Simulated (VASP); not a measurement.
# Band-edge properties of CaC2, part 5 of 11

Wanted: where the band edges of CaC2 lie, how heavy the carriers are and how strain moves the gap. The start is a computed cell from the Materials Project.

VASP 6.6.1, plane waves and PAW; the level of theory is named at each step.

So far, least gap on mesh and path (eV): step 3 (bands on a dense mesh, PBEsol) 1.14; step 5 (bands with spin-orbit coupling, PBEsol, spin-orbit coupling) 1.17.

### Step 7. Dielectric tensor, Born charges and zone-centre modes (continued)

Level of this step: PBEsol; plane waves and PAW (Ca_sv, C) (VASP).

OUTCAR, selected parts (step 7):

```text
   k-points           NKPTS =    244   k-points in BZ     NKDIM =    244   number of bands    NBANDS=     15

   NELECT =      18.0000    total number of electrons

  Total       -0.4772533     -0.4772533     -0.7318406      0.0000000     -0.0000000      0.0000000
  in kB      -15.9557020    -15.9557020    -24.4671577      0.0000000     -0.0000000      0.0000000
  external PRESSURE =     -18.7928539 kB  Pullay stress =       0.0000000 kB

 POSITION                                       TOTAL-FORCE (eV/Angst)
 -----------------------------------------------------------------------------------
      0.00000      0.00000      0.00000        -0.000000     -0.000000     -0.000000
      0.00000      0.00000      3.83397         0.000000      0.000000     -0.005247
      0.00000      0.00000      2.57025        -0.000000     -0.000000      0.005247
 -----------------------------------------------------------------------------------
    total drift:                                0.000000      0.000000     -0.000000

 MACROSCOPIC STATIC DIELECTRIC TENSOR (including local field effects in DFT)
 ------------------------------------------------------
           3.711284     0.000000     0.000000
           0.000000     3.711284     0.000000
           0.000000     0.000000     4.822249
 ------------------------------------------------------

 PIEZOELECTRIC TENSOR (including local field effects)  for field in x, y, z        (C/m^2)
          XX          YY          ZZ          XY          YZ          ZX
  --------------------------------------------------------------------------------
  x     0.00000     0.00000     0.00000     0.00000     0.00000     0.00000
  y     0.00000     0.00000     0.00000     0.00000     0.00000     0.00000
  z     0.00000     0.00000     0.00000     0.00000     0.00000     0.00000

 BORN EFFECTIVE CHARGES (including local field effects) (in |e|, cummulative output)
 ---------------------------------------------------------------------------------
 ion    1
    1     2.36367    -0.00000     0.00000
    2    -0.00000     2.36367    -0.00000
    3     0.00000    -0.00000     2.03557
 ion    2
    1    -1.18183     0.00000     0.00000
    2     0.00000    -1.18183     0.00000
    3     0.00000    -0.00000    -1.01779
 ion    3
    1    -1.18183    -0.00000     0.00000
    2     0.00000    -1.18183     0.00000
    3     0.00000     0.00000    -1.01779

 Eigenvectors and eigenvalues of the dynamical matrix
 ----------------------------------------------------

   1 f  =   55.513237 THz   348.799955 2PiTHz 1851.722266 cm-1   229.584197 meV
             X         Y         Z           dx          dy          dz
      0.000000  0.000000  0.000000     0.000000   -0.000000   -0.000000
      0.000000  0.000000  3.833973     0.000000   -0.000000   -0.707107
      0.000000  0.000000  2.570249    -0.000000    0.000000    0.707107

   2 f  =    8.896392 THz    55.897679 2PiTHz  296.751694 cm-1    36.792504 meV
             X         Y         Z           dx          dy          dz
      0.000000  0.000000  0.000000    -0.000000   -0.000000   -0.000000
      0.000000  0.000000  3.833973    -0.706762    0.022064    0.000000
      0.000000  0.000000  2.570249     0.706762   -0.022064    0.000000

   3 f  =    8.896392 THz    55.897679 2PiTHz  296.751694 cm-1    36.792504 meV
             X         Y         Z           dx          dy          dz
      0.000000  0.000000  0.000000    -0.000000    0.000000    0.000000
      0.000000  0.000000  3.833973    -0.022064   -0.706762   -0.000000
      0.000000  0.000000  2.570249     0.022064    0.706762   -0.000000

   4 f  =    8.847463 THz    55.590249 2PiTHz  295.119594 cm-1    36.590150 meV
             X         Y         Z           dx          dy          dz
      0.000000  0.000000  0.000000     0.000000   -0.000000    0.612251
      0.000000  0.000000  3.833973    -0.000000    0.000000   -0.559083
      0.000000  0.000000  2.570249     0.000000   -0.000000   -0.559083

   5 f  =    6.527326 THz    41.012397 2PiTHz  217.728147 cm-1    26.994838 meV
             X         Y         Z           dx          dy          dz
      0.000000  0.000000  0.000000     0.611714   -0.033461   -0.000000
      0.000000  0.000000  3.833973    -0.558042    0.030526    0.000000
      0.000000  0.000000  2.570249    -0.558042    0.030526    0.000000

   6 f  =    6.527326 THz    41.012397 2PiTHz  217.728147 cm-1    26.994838 meV
             X         Y         Z           dx          dy          dz
      0.000000  0.000000  0.000000    -0.033461   -0.611714   -0.000000
      0.000000  0.000000  3.833973     0.030526    0.558042    0.000000
      0.000000  0.000000  2.570249     0.030526    0.558042    0.000000

   7 f/i=    0.000851 THz     0.005349 2PiTHz    0.028396 cm-1     0.003521 meV
             X         Y         Z           dx          dy          dz
      0.000000  0.000000  0.000000     0.000000    0.000000   -0.790663
      0.000000  0.000000  3.833973     0.000000    0.000000   -0.432927
      0.000000  0.000000  2.570249     0.000000    0.000000   -0.432927

   8 f/i=    0.003748 THz     0.023547 2PiTHz    0.125009 cm-1     0.015499 meV
             X         Y         Z           dx          dy          dz
      0.000000  0.000000  0.000000    -0.789557    0.035862   -0.000000
      0.000000  0.000000  3.833973    -0.432748    0.019656   -0.000000
      0.000000  0.000000  2.570249    -0.432748    0.019656   -0.000000

   9 f/i=    0.003748 THz     0.023547 2PiTHz    0.125009 cm-1     0.015499 meV
             X         Y         Z           dx          dy          dz
      0.000000  0.000000  0.000000     0.035862    0.789557    0.000000
      0.000000  0.000000  3.833973     0.019656    0.432748    0.000000
      0.000000  0.000000  2.570249     0.019656    0.432748    0.000000

 MACROSCOPIC STATIC DIELECTRIC TENSOR IONIC CONTRIBUTION
 ------------------------------------------------------
           8.051335     0.000000     0.000000
           0.000000     8.051335     0.000000
           0.000000     0.000000     3.252003
 ------------------------------------------------------

 ELASTIC MODULI CONTR FROM IONIC RELAXATION (kBar)
 Direction    XX          YY          ZZ          XY          YZ          ZX
 --------------------------------------------------------------------------------
 XX          -1.0819     -1.0819     59.8781      0.0000     -0.0000      0.0000
 YY          -1.0819     -1.0819     59.8781      0.0000     -0.0000      0.0000
 ZZ          59.8781     59.8781  -3314.0937      0.0000      0.0000     -0.0000
 XY           0.0000      0.0000      0.0000      0.0000      0.0000      0.0000
 YZ          -0.0000     -0.0000      0.0000      0.0000   -116.1339      0.0000
 ZX           0.0000      0.0000     -0.0000      0.0000      0.0000    -91.6106
 --------------------------------------------------------------------------------

 PIEZOELECTRIC TENSOR IONIC CONTR  for field in x, y, z        (C/m^2)
          XX          YY          ZZ          XY          YZ          ZX
  --------------------------------------------------------------------------------
  x    -0.00000    -0.00000     0.00000     0.00000     0.00000     0.00000
  y     0.00000     0.00000    -0.00000     0.00000    -0.00000     0.00000
  z     0.00000     0.00000    -0.00000     0.00000     0.00000     0.00000

[... 8 parts as in an earlier step ...]

[... 2 further parts left out ...]
```

Energies printed during the response cycles are not total energies of the cell. The dielectric response converges more slowly with the mesh than energies do, so tensor and charges may still move on a finer one.

This step gave:

| Quantity | Value |
| --- | --- |
| bands | 15 |
| irreducible k-points | 244 |
| pressure of the cell | -1.879 GPa |
| largest force of the cell | 0.005247 eV/Å |
| Fermi energy | 1.614 eV |
| valence top at k | -0.4286, -0.4286, 0.4286 |
| gap on the k-mesh | 1.144 eV |
| least direct gap on the k-mesh | 2.216 eV |

Electronic dielectric tensor with local fields:

```
3.71 0.00 0.00
0.00 3.71 0.00
0.00 0.00 4.82
```

Ionic part of the static dielectric tensor:

```
8.05 0.00 0.00
0.00 8.05 0.00
0.00 0.00 3.25
```

Born effective charge (e), principal values of the symmetric part by kind of site:

```tsv
atom	atoms with these values	low	middle	high	mean
Ca1	1	2.04	2.36	2.36	2.25
C2	2	-1.18	-1.18	-1.02	-1.13
```

In full for C2:

```
-1.18  0.00  0.00
 0.00 -1.18  0.00
 0.00  0.00 -1.02
```

Lines of the infrared spectrum (strongest = 100):

```tsv
position (cm⁻¹)	lines merged	squared mode dipole, relative
218	2	100
295	1	37
297	2	0.0
1852	1	0.0
```

Transverse limit, no LO-TO splitting. The modes at Γ (shares of kinetic energy by element, %):

```tsv
mode	frequency (cm⁻¹)	symmetry	IR	Ca %	C %
1	-0.1	acoustic	1.2e-7	62	38
2	-0.1	acoustic	1.2e-7	62	38
3	0.0	acoustic	2.7e-9	63	37
4	217.7	Eu	0.37	38	62
5	217.7	Eu	0.37	38	62
6	295.1	A2u	0.28	37	63
7	296.8	Eg	0	0	100
8	296.8	Eg	0	0	100
9	1851.7	A1g	0	0	100
```

Displacements in mode 5 (217.7 cm⁻¹), the largest set to 1:
```
Ca1  0.60 -0.03  0.00
C2  -1.00  0.05  0.00
C3  -1.00  0.05  0.00
```

Displacements in mode 8 (296.8 cm⁻¹), the largest set to 1:
```
Ca1  0.00  0.00  0.00
C2  -1.00  0.03  0.00
C3   1.00 -0.03  0.00
```

### Step 8. Bands on the mesh of the strain series

The unstrained gap is taken on the mesh of the strained cells, so that mesh errors cancel.

File INCAR:

```
SYSTEM = CaC2
PREC = Accurate
ENCUT = 520
EDIFF = 1E-06
NELM = 100
ISMEAR = 0
SIGMA = 0.02
LREAL = .FALSE.
ALGO = Normal
GGA = PS
NBANDS = 22
LORBIT = 11
LWAVE = .FALSE.
LCHARG = .FALSE.
KPAR = 4
ISIF = 2
```

File POSCAR:

```
CaC2
1.0
   -1.9342990000      1.9342990000      3.2021110000
    1.9342990000     -1.9342990000      3.2021110000
    1.9342990000      1.9342990000     -3.2021110000
Ca C
1 2
Direct
    0.0000000000      0.0000000000      0.0000000000
    0.5986632771      0.5986632771      0.0000000000
    0.4013367229      0.4013367229      0.0000000000
```

File KPOINTS:

```
Automatic mesh
0
Gamma
10 10 10
0 0 0
```

File KPOINTS_OPT:

```
Line mode
16
Line-mode
Reciprocal
  0.00000000   0.00000000   0.00000000 GAMMA
  0.00000000   0.00000000   0.50000000 X

  0.00000000   0.00000000   0.50000000 X
 -0.18245025   0.18245025   0.50000000 Y

 -0.18245025   0.18245025   0.50000000 Y
 -0.34122512   0.34122512   0.34122512 S

 -0.34122512   0.34122512   0.34122512 S
  0.00000000   0.00000000   0.00000000 GAMMA

  0.00000000   0.00000000   0.00000000 GAMMA
  0.50000000   0.50000000  -0.50000000 Z

  0.50000000   0.50000000  -0.50000000 Z
  0.34122512   0.65877488  -0.34122512 S1

  0.34122512   0.65877488  -0.34122512 S1
  0.00000000   0.50000000   0.00000000 N

  0.00000000   0.50000000   0.00000000 N
  0.25000000   0.25000000   0.25000000 P

  0.25000000   0.25000000   0.25000000 P
  0.50000000   0.50000000  -0.18245025 Y1

  0.50000000   0.50000000  -0.18245025 Y1
  0.50000000   0.50000000  -0.50000000 Z

  0.00000000   0.00000000   0.50000000 X
  0.25000000   0.25000000   0.25000000 P
```

PAW data sets: Ca_sv and C (PBE family, release 64).

Command:

```console
> mpirun -np 4 vasp_std
```

The program printed:

```text
[... set-up lines as in an earlier step ...]
 entering main loop
       N       E                     dE             d eps       ncg     rms          rms(c)
DAV:   1     0.117551339157E+03    0.11755E+03   -0.83973E+03  4488   0.775E+02
DAV:   2    -0.175097630583E+02   -0.13506E+03   -0.12766E+03  5250   0.218E+02
DAV:   3    -0.233634853776E+02   -0.58537E+01   -0.57953E+01  5514   0.437E+01
DAV:   4    -0.235704612512E+02   -0.20698E+00   -0.20678E+00  6342   0.696E+00
DAV:   5    -0.235713544229E+02   -0.89317E-03   -0.89316E-03  5640   0.501E-01    0.873E+00
DAV:   6    -0.213530884397E+02    0.22183E+01   -0.21091E+00  4928   0.815E+00    0.414E+00
DAV:   7    -0.211664876219E+02    0.18660E+00   -0.87792E-01  5354   0.458E+00    0.171E+00
DAV:   8    -0.211645412335E+02    0.19464E-02   -0.93364E-02  5274   0.176E+00    0.370E-01
DAV:   9    -0.211599664426E+02    0.45748E-02   -0.16542E-02  5642   0.863E-01    0.166E-01
DAV:  10    -0.211595577106E+02    0.40873E-03   -0.16522E-03  5254   0.254E-01    0.625E-02
DAV:  11    -0.211596725684E+02   -0.11486E-03   -0.32482E-04  5020   0.979E-02    0.361E-02
DAV:  12    -0.211596408917E+02    0.31677E-04   -0.61119E-05  4986   0.416E-02    0.744E-03
DAV:  13    -0.211596414144E+02   -0.52266E-06   -0.45129E-06  5118   0.117E-02
   1 F= -.21159641E+02 E0= -.21159641E+02  d E =-.835086E-44
 Start KPOINTS_OPT (optional k-point list driver)
k-point batch [1-102\176]
       N       E                     dE             ncg
DAV:   1    -0.802450536633E+04   -0.58447E+05     4488
DAV:   2    -0.211966403505E+05   -0.13172E+05     5194
DAV:   3    -0.217368041621E+05   -0.54016E+03     5544
DAV:   4    -0.217549415410E+05   -0.18137E+02     6428
DAV:   5    -0.217550124141E+05   -0.70873E-01     5512
DAV:   6    -0.217550133641E+05   -0.95004E-03     6274
DAV:   7    -0.217550133781E+05   -0.13944E-04     4840
DAV:   8    -0.217550133786E+05   -0.50127E-06     3488
k-point batch [103-176\176]
       N       E                     dE             ncg
DAV:   1     0.102494474470E+05   -0.53575E+05     3256
DAV:   2     0.731465198851E+03   -0.95180E+04     3830
DAV:   3     0.343434972192E+03   -0.38803E+03     4058
DAV:   4     0.330387443880E+03   -0.13048E+02     4456
DAV:   5     0.330337319239E+03   -0.50125E-01     3936
DAV:   6     0.330336285270E+03   -0.10340E-02     4428
DAV:   7     0.330336268505E+03   -0.16765E-04     3434
DAV:   8     0.330336267933E+03   -0.57158E-06     2436
```

The job ended after 52 s (4 MPI ranks of AMD EPYC 7R43, shared host; peak memory 0.99 GiB).

From OUTCAR (step 8):

```text
   k-points           NKPTS =    102   k-points in BZ     NKDIM =    102   number of bands    NBANDS=     22

   NELECT =      18.0000    total number of electrons

 E-fermi :   1.6057

 k-point     2 :       0.1000    0.0000    0.0000
  band No.  band energies     occupation
    ...
      5     -11.3838      2.00000
      6      -1.6188      2.00000
      7      -0.6079      2.00000
      8       0.3420      2.00000
      9       0.3432      2.00000
     10       4.5938      0.00000
     11       4.6699      0.00000
     12       5.8460      0.00000
     13       6.7740      0.00000
     14       7.4710      0.00000
    ...

  Total       -0.4676824     -0.4676824     -0.7307555      0.0000000     -0.0000000      0.0000000
  in kB      -15.6357254    -15.6357254    -24.4308776      0.0000000     -0.0000000      0.0000000
  external PRESSURE =     -18.5674428 kB  Pullay stress =       0.0000000 kB

 POSITION                                       TOTAL-FORCE (eV/Angst)
 -----------------------------------------------------------------------------------
      0.00000      0.00000      0.00000         0.000000      0.000000     -0.000000
      0.00000      0.00000      3.83397         0.000000      0.000000     -0.007938
      0.00000      0.00000      2.57025        -0.000000     -0.000000      0.007938
 -----------------------------------------------------------------------------------
    total drift:                                0.000000      0.000000     -0.000000

  FREE ENERGIE OF THE ION-ELECTRON SYSTEM (eV)
  ---------------------------------------------------
  free  energy   TOTEN  =       -21.1596414144 eV

  energy  without entropy=      -21.1596414144  energy(sigma->0) =      -21.15964141

[... 10 parts as in an earlier step ...]

[... 6 further parts left out ...]
```

This step gave:

```
SCF cycles                        : 13
bands                             : 22
irreducible k-points              : 102
free energy (TOTEN)               : -21.16 eV
Fermi energy                      : 1.606 eV
pressure                          : -1.857 GPa
least gap on mesh and path        : 1.144 eV
least direct gap on mesh and path : 2.216 eV
valence top at k                  : 0.4333, 0.4333, -0.4333
least direct gap at k             : 0, 0, 0.5
```

Electronic bands along the path, in eV, zero at the valence-band top; v1 is the highest filled band, c1 the lowest empty one:

```tsv
point	v4	v3	v2	v1	c1	c2	c3	c4
Γ	-2.72	-2.27	-0.97	-0.97	3.10	3.10	4.30	5.13
0.53 of the way	-3.03	-2.82	-1.40	-1.26	1.86	5.50	6.01	6.09
X	-3.08	-2.75	-1.59	-1.07	1.14	5.74	6.47	7.23
0.53 of the way	-3.32	-2.69	-1.86	-0.88	1.66	5.81	6.66	6.89
Y	-3.73	-2.53	-2.16	-0.64	2.76	5.98	6.10	6.68
0.53 of the way	-4.05	-2.65	-1.97	-0.46	4.23	5.20	6.36	6.82
S	-4.15	-2.76	-1.82	-0.41	4.88	5.37	6.08	6.82
0.53 of the way	-3.05	-2.90	-1.52	-1.20	3.34	3.84	5.63	6.61
Γ	-2.72	-2.27	-0.97	-0.97	3.10	3.10	4.30	5.13
0.53 of the way	-4.33	-1.40	-1.40	-0.27	3.59	4.88	4.88	5.76
Z	-4.57	-1.61	-1.61	-0.01	3.15	5.82	6.29	6.66
0.53 of the way	-4.45	-2.08	-1.70	-0.13	3.74	6.46	6.51	6.65
S1	-4.15	-2.76	-1.82	-0.41	4.88	5.37	6.08	6.82
0.47 of the way	-4.16	-2.72	-1.84	-0.63	4.86	5.70	5.73	6.49
N	-4.32	-2.38	-1.83	-0.84	4.75	5.79	6.07	6.29
0.47 of the way	-4.02	-2.31	-2.10	-0.62	3.87	4.06	6.63	7.17
P	-3.53	-2.34	-2.34	-0.40	3.20	3.20	6.73	7.22
0.53 of the way	-3.53	-2.60	-1.93	-0.72	2.16	5.01	6.72	6.92
Y1	-3.73	-2.53	-2.16	-0.64	2.76	5.98	6.10	6.68
0.53 of the way	-4.38	-2.02	-1.96	-0.18	4.04	5.70	6.25	6.45
Z	-4.57	-1.61	-1.61	-0.01	3.15	5.82	6.29	6.66
jump to X	-3.08	-2.75	-1.59	-1.07	1.14	5.74	6.47	7.23
0.53 of the way	-3.36	-2.64	-1.91	-0.68	1.86	4.73	6.57	7.23
P	-3.53	-2.34	-2.34	-0.40	3.20	3.20	6.73	7.22
```

Of the projections kept (Ca, C), the largest for each band there; the rest of the weight can lie on other orbitals:

```tsv
point	v4	v3	v2	v1	c1	c2	c3	c4
Γ	C 0.88	C 0.99	C 0.98	C 0.98	Ca 0.56	Ca 0.56	Ca 1.00	Ca 0.86
X	C 0.96	C 0.89	C 0.94	C 0.88	Ca 0.56	Ca 0.66	Ca 0.95	Ca 1.00
Y	C 0.92	C 0.89	C 0.89	C 0.87	C 0.56	Ca 0.67	Ca 0.90	Ca 0.95
S	C 0.90	C 0.88	C 0.89	C 0.87	Ca 0.90	C 0.79	Ca 0.59	Ca 0.87
Γ	C 0.88	C 0.99	C 0.98	C 0.98	Ca 0.56	Ca 0.56	Ca 1.00	Ca 0.86
Z	C 0.89	C 0.95	C 0.95	C 0.88	Ca 1.00	Ca 0.74	Ca 1.00	Ca 0.73
```

The value for the least gap on mesh and path stays at 1.14 eV, as in step 3 (changed since: k-mesh 10×10×10 and points per path segment 16).

(Continued in part 6 of 11.)

[Lines on the potential files, build, host, timing and source positions are cut from VASP's logs without a mark.]

[Logs are printed without paths, hosts, clocks, repeated set-up lines and the standing remarks that a program may print on its own settings, such as how far it seeks lower states.]

[Hosts, paths, dates, database ids (printed as entryN), source tags and the programs' standing remarks are cut or masked in the printed files.]

[In band tables of VASP the shares of atoms and orbitals are scaled to a sum of 1 inside the atoms' spheres.]
